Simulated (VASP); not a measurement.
# SrIrO3 (P1) in VASP: single point with PBEsol+D3(BJ)

Aim: the single point of SrIrO3 with PBEsol+D3(BJ).

Everything below comes from runs of VASP 6.6.1. Logs are shortened: lines on timing, memory, paths and dates and some standing lists are left out, and cuts for length are marked.

### 1 The cell of the first run

The typed cell holds 5 atoms: a = 3.998 Å, b = 3.998 Å, c = 3.998 Å, α = 90.00°, β = 90.00°, γ = 90.00°.

### 2 Single point, PBEsol+D3(BJ)

File INCAR:

```
SYSTEM = SrIrO3
PREC = Accurate
ENCUT = 600
EDIFF = 1E-6
ISMEAR = -1
SIGMA = 0.15
LREAL = .FALSE.
LASPH = .TRUE.
NELM = 120
ALGO = Normal
ISIF = 2
LWAVE = .FALSE.
LCHARG = .FALSE.
GGA = PS
IVDW = 12
NBANDS = 26
GGA_COMPAT = .FALSE.
```

File KPOINTS:

```
Automatic mesh
0
G
  5 5 5
  0 0 0
```

File POSCAR:

```
SrIrO3
1.0
    3.9980480000      0.0000000000      0.0000000000
    0.0000000000      3.9980480000      0.0000000000
    0.0000000000      0.0000000000      3.9980480000
Sr Ir O
1 1 3
Direct
    0.0142207100      0.0103398885     -0.0017913292
    0.5079505428      0.5069286942      0.4982017770
    0.5290133297      0.5383187932     -0.0018063518
    0.4597259368      0.0042000741      0.4980766832
    0.0044511397      0.4567527138      0.4982756024
```

Potentials or basis: VASP PAW PBE potentials, release 64 (Sr_sv, Ir, O).

On the command line:

```
$ cat potpaw_PBE.64/Sr_sv/POTCAR potpaw_PBE.64/Ir/POTCAR potpaw_PBE.64/O/POTCAR > POTCAR
$ mpirun -np 1 vasp_std > vasp.out
```

OUTCAR:

```text
SYSTEM = SrIrO3
   PREC = Accurate
   ENCUT = 600
   EDIFF = 1E-6
   ISMEAR = -1
   LREAL = .FALSE.
   LASPH = .TRUE.
   NELM = 120
   ISIF = 2
   GGA = PS
   IVDW = 12
 IVDW          = 12

 ion  position               nearest neighbor table
   1  0.014  0.010  0.998-   4 2.68   4 2.68   5 2.68   5 2.68   3 2.71   3 2.79   3 2.87   3 2.95
                             5 2.98   5 2.98   4 2.98   4 2.99   2 3.44   2 3.44   2 3.46   2 3.46
   2  0.508  0.507  0.498-   5 2.00   4 2.00   3 2.00   3 2.00   4 2.02   5 2.02   1 3.44   1 3.44
                             1 3.46   1 3.46   1 3.47   1 3.47   1 3.48   1 3.48
   3  0.529  0.538  0.998-   2 2.00   2 2.00   1 2.71   1 2.79   1 2.87   1 2.95
   4  0.460  0.004  0.498-   2 2.00   2 2.02   1 2.68   1 2.68   1 2.98   1 2.99
   5  0.004  0.457  0.498-   2 2.00   2 2.02   1 2.68   1 2.68   1 2.98   1 2.98

  LATTYP: Found a simple cubic cell.
 ALAT       =     3.9980480000

  Lattice vectors:

 A1 = (   3.9980480000,   0.0000000000,   0.0000000000)
 A2 = (   0.0000000000,   3.9980480000,   0.0000000000)
 A3 = (   0.0000000000,   0.0000000000,   3.9980480000)

Analysis of symmetry for initial positions (statically):
=====================================================================
 Subroutine PRICEL returns:
 Original cell was already a primitive cell.

 Routine SETGRP: Setting up the symmetry group for a
 simple cubic supercell.

 Subroutine GETGRP returns: Found  1 space group operations
 (whereof  1 operations were pure point group operations)
 out of a pool of 48 trial point group operations.

The static configuration has the point symmetry C_1 .

Analysis of symmetry for dynamics (positions and initial velocities):
=====================================================================
 Subroutine PRICEL returns:
 Original cell was already a primitive cell.

 Routine SETGRP: Setting up the symmetry group for a
 simple cubic supercell.

 Subroutine GETGRP returns: Found  1 space group operations
 (whereof  1 operations were pure point group operations)
 out of a pool of 48 trial point group operations.

The dynamic configuration has the point symmetry C_1 .

 Subroutine INISYM returns: Found  1 space group operations
 (whereof  1 operations are pure point group operations),
 and found     1 'primitive' translations

----------------------------------------------------------------------------------------

                                     Primitive cell

  volume of cell :      63.9063

  direct lattice vectors                    reciprocal lattice vectors
     3.998048000  0.000000000  0.000000000     0.250122060  0.000000000  0.000000000
     0.000000000  3.998048000  0.000000000     0.000000000  0.250122060  0.000000000
     0.000000000  0.000000000  3.998048000     0.000000000  0.000000000  0.250122060

  length of vectors
     3.998048000  3.998048000  3.998048000     0.250122060  0.250122060  0.250122060

  position of ions in fractional coordinates (direct lattice)
     0.014220710  0.010339888  0.998208671
     0.507950543  0.506928694  0.498201777
     0.529013330  0.538318793  0.998193648
     0.459725937  0.004200074  0.498076683
     0.004451140  0.456752714  0.498275602

  ion indices of the primitive-cell ions
   primitive index   ion index
                 1           1
                 2           2
                 3           3
                 4           4
                 5           5

----------------------------------------------------------------------------------------

 KPOINTS: Automatic mesh

Automatic generation of k-mesh.
 Grid dimensions read from file:
 generate k-points for:    5    5    5

 Generating k-lattice:

  Cartesian coordinates                     Fractional coordinates (reciprocal lattice)
     0.050024412  0.000000000  0.000000000     0.200000000  0.000000000  0.000000000
     0.000000000  0.050024412  0.000000000     0.000000000  0.200000000  0.000000000
     0.000000000  0.000000000  0.050024412     0.000000000  0.000000000  0.200000000

  Length of vectors
     0.050024412  0.050024412  0.050024412

  Shift w.r.t. Gamma in fractional coordinates (k-lattice)
     0.000000000  0.000000000  0.000000000

 Subroutine IBZKPT returns following result:
 ===========================================

 Found     63 irreducible k-points:

 Following reciprocal coordinates:
            Coordinates               Weight
  0.000000  0.000000  0.000000      1.000000
  0.200000  0.000000  0.000000      2.000000
  0.000000  0.200000  0.000000      2.000000
  0.000000  0.000000  0.200000      2.000000
  0.400000  0.000000  0.000000      2.000000
  0.000000  0.400000  0.000000      2.000000
[... 16 lines left out ...]
  0.000000 -0.200000  0.400000      2.000000
  0.400000 -0.200000  0.000000      2.000000
 [... further k-points ...]
   k-points           NKPTS =     63   k-points in BZ     NKDIM =     63   number of bands    NBANDS=     26
   number of dos      NEDOS =    301   number of ions     NIONS =      5
   total plane-waves  NPLWV =  32768
   dimension x,y,z NGX =    32 NGY =   32 NGZ =   32
   dimension x,y,z NGXF=    64 NGYF=   64 NGZF=   64
   ions per type =               1   1   3
   NGX,Y,Z   is equivalent  to a cutoff of  13.31, 13.31, 13.31 a.u.
   NGXF,Y,Z  is equivalent  to a cutoff of  26.61, 26.61, 26.61 a.u.
 SYSTEM =  SrIrO3
   PREC   = accura    normal or accurate (medium, high low for compatibility)
   ISTART =      0    job   : 0-new  1-cont  2-samecut
   ICHARG =      2    charge: 1-file 2-atom 10-const
   ISPIN  =      1    spin polarized calculation?
   LNONCOLLINEAR =      F non collinear calculations
   LSORBIT =      F    spin-orbit coupling
   LASPH  =      T    aspherical Exc in radial PAW
   ENCUT  =  600.0 eV  44.10 Ry    6.64 a.u.   7.99  7.99  7.99*2*pi/ulx,y,z
   NELM   =    120;   NELMIN=  2; NELMDL= -5     # of ELM steps
   EDIFF  = 0.1E-05   stopping-criterion for ELM
   LREAL  =      F    real-space projection
[... 7 lines left out ...]
   TEBEG  =    0.0;   TEEND  =   0.0 temperature during run
   PSTRESS=    0.0 pullay stress
   NELECT =      37.0000    total number of electrons
   NUPDOWN=      -1.0000    fix difference up-down
   EMIN   =  10.00;   EMAX   =-10.00  energy-range for DOS
   EFERMI =   0.00;   METHOD = LEGACY
   ISMEAR =    -1;   SIGMA  =   0.15  broadening in eV -4-tet -1-fermi 0-gaus
   EFERMI_NEDOS =   21; number of points for ismear=-14 and -15
   IALGO  =     38    algorithm
   IMIX   =      4    mixing-type and parameters
     AMIX     =   0.40;   BMIX     =  1.00
     AMIX_MAG =   1.60;   BMIX_MAG =  1.00
  volume/ion in A,a.u.               =      12.78        86.25
  Fermi-wavevector in a.u.,A,eV,Ry     =   1.364460  2.578455 25.330653  1.861750
  Thomas-Fermi vector in A             =   2.490774
   LORBIT       =      0    0 simple, 1 ext, 2 COOP (PROOUT), +10 PAW based schemes
   GGA     = PS    functional components
   LHFCALC =     F    Hartree Fock is set to
   AEXX    =    0.0000 exact exchange contribution
   IVDW    =    12    specifies the selected vdW correction
   LEPSILON=     F    determine dielectric tensor
   LRPA    =     F    only Hartree local field effects (RPA)
 non-spin polarized calculation
  energy-cutoff  :      600.00
  volume of cell :       63.91
 maximum number of plane-waves:      2158
   NGX = 15   NGY = 15   NGZ = 15

 number of electron      36.9999999 magnetization

 Free energy of the ion-electron system (eV)
  ---------------------------------------------------
  ext. energy  EPLUGINS =         0.00000000
  ---------------------------------------------------
  free energy    TOTEN  =       -35.11087955 eV

  energy without entropy =      -34.82512894  energy(sigma->0) =      -34.96800425

 E-fermi :   4.9921     XC(G=0): -11.4928

 val. band max:        4.9780055516   @ k =   0.4000   0.4000   0.2000
 cond. band min:       5.0069353384   @ k =  -0.4000   0.4000   0.2000
 fundamental gap:      0.0289297868
 Fermi energy:         4.9920825516

 k-point     1 :       0.0000    0.0000    0.0000
  band No.  band energies     occupation
      1     -29.3171      2.00000
      2     -14.6126      2.00000
      3     -13.6414      2.00000
      4     -13.5262      2.00000
      5     -11.3192      2.00000
      6     -11.3091      2.00000
[... 18 lines left out ...]
     25      11.5874      0.00000
     26      11.6578      0.00000

 k-point     2 :       0.2000    0.0000    0.0000
  band No.  band energies     occupation
      1     -29.3110      2.00000
      2     -14.5838      2.00000
      3     -13.6536      2.00000
      4     -13.4480      2.00000
      5     -11.3064      2.00000
      6     -11.2998      2.00000
[... 18 lines left out ...]
     25      11.5217      0.00000
     26      11.9137      0.00000

 k-point     3 :       0.0000    0.2000    0.0000
  band No.  band energies     occupation
      1     -29.3110      2.00000
      2     -14.5792      2.00000
      3     -13.6681      2.00000
      4     -13.4366      2.00000
      5     -11.3064      2.00000
      6     -11.2964      2.00000
[... 18 lines left out ...]
     25      11.5261      0.00000
     26      11.8956      0.00000

 k-point     4 :       0.0000    0.0000    0.2000
  band No.  band energies     occupation
      1     -29.3107      2.00000
      2     -14.5907      2.00000
      3     -13.5837      2.00000
      4     -13.5083      2.00000
      5     -11.3247      2.00000
      6     -11.3019      2.00000
[... 18 lines left out ...]
     25      11.4543      0.00000
     26      11.9736      0.00000
[... 496 lines left out ...]
      1     -29.2956      2.00000
      2     -14.4373      2.00000
      3     -13.6055      2.00000
      4     -13.2874      2.00000
      5     -11.3012      2.00000
      6     -11.1656      2.00000
[... 18 lines left out ...]
     25      11.8451      0.00000
     26      12.2750      0.00000

 k-point    23 :       0.0000   -0.2000    0.4000
  band No.  band energies     occupation
      1     -29.2952      2.00000
      2     -14.4656      2.00000
      3     -13.4760      2.00000
      4     -13.3737      2.00000
      5     -11.2916      2.00000
      6     -11.2228      2.00000
[... 18 lines left out ...]
     25      11.6742      0.00000
     26      12.2463      0.00000

 k-point    24 :       0.4000   -0.2000    0.0000
  band No.  band energies     occupation
      1     -29.2959      2.00000
      2     -14.4392      2.00000
      3     -13.6083      2.00000
      4     -13.2775      2.00000
      5     -11.2689      2.00000
      6     -11.2162      2.00000
[... 18 lines left out ...]
     25      11.7465      0.00000
     26      12.4085      0.00000

 [... further k-points ...]

------------------------ aborting loop because EDIFF is reached ----------------------------------------

 Edisp (eV)   -1.16906

 E8    (eV) :    -0.7813

  FORCE on cell =-STRESS in cart. coord.  units (eV):
  Direction    XX          YY          ZZ          XY          YZ          ZX
  --------------------------------------------------------------------------------------
  -------------------------------------------------------------------------------------
  Total      -3.05879    -3.04870    -3.37965    -0.53851     0.00083     0.00012
  in kB     -76.68599   -76.43315   -84.73017   -13.50087     0.02074     0.00308
  external pressure =      -79.28 kB  Pullay stress =        0.00 kB

 VOLUME and BASIS-vectors are now :
 -----------------------------------------------------------------------------
  energy-cutoff  :      600.00
  volume of cell :       63.91
      direct lattice vectors                 reciprocal lattice vectors
     3.998048000  0.000000000  0.000000000     0.250122060  0.000000000  0.000000000
     0.000000000  3.998048000  0.000000000     0.000000000  0.250122060  0.000000000
     0.000000000  0.000000000  3.998048000     0.000000000  0.000000000  0.250122060

 POSITION                                       TOTAL-FORCE (eV/Angst)
 -----------------------------------------------------------------------------------
      0.05686      0.04134      3.99089        -0.009592     -0.005645     -0.000049
      2.03081      2.02673      1.99183        -0.003551     -0.004494     -0.000225
      2.11502      2.15222      3.99083         0.013657      0.017054      0.000192
      1.83801      0.01679      1.99133        -0.022194      0.017165      0.000165
      0.01780      1.82612      1.99213         0.021680     -0.024079     -0.000084
 -----------------------------------------------------------------------------------
    total drift:                               -0.000136     -0.000142     -0.000056

  FREE ENERGIE OF THE ION-ELECTRON SYSTEM (eV)
  ---------------------------------------------------
  free  energy   TOTEN  =       -36.2799353530 eV

  energy  without entropy=      -35.9941847385  energy(sigma->0) =      -36.13706005
```

It took 2.1 min on 1 thread of AMD EPYC 7R43 (Zen 3), shared host; peak memory 0.24 GiB.

Results:

```
Free energy                : -36.2799 eV
Pressure                   : -7.9 GPa
Largest force              : 0.032 eV/Å
Band gap on the k mesh     : zero (an odd number of electrons rules out a gap without spin polarisation)
Dispersion energy per atom : -0.234 eV
```

Forces on the atoms (eV/Å):
```
Sr  -0.010 -0.006  0.000
Ir  -0.004 -0.004  0.000
O    0.014  0.017  0.000
O   -0.022  0.017  0.000
O    0.022 -0.024  0.000
```

Caveat: the cell stands under tension; the PAW data sets were made with another functional, which shifts forces and pressure a little; spin-orbit coupling is left out, which moves the levels of the heavy elements; an odd number of electrons without spin polarisation forces a metal; a magnetic or distorted state may lie lower.

The gap in the log of VASP goes by the Fermi energy; the results here count the filled bands.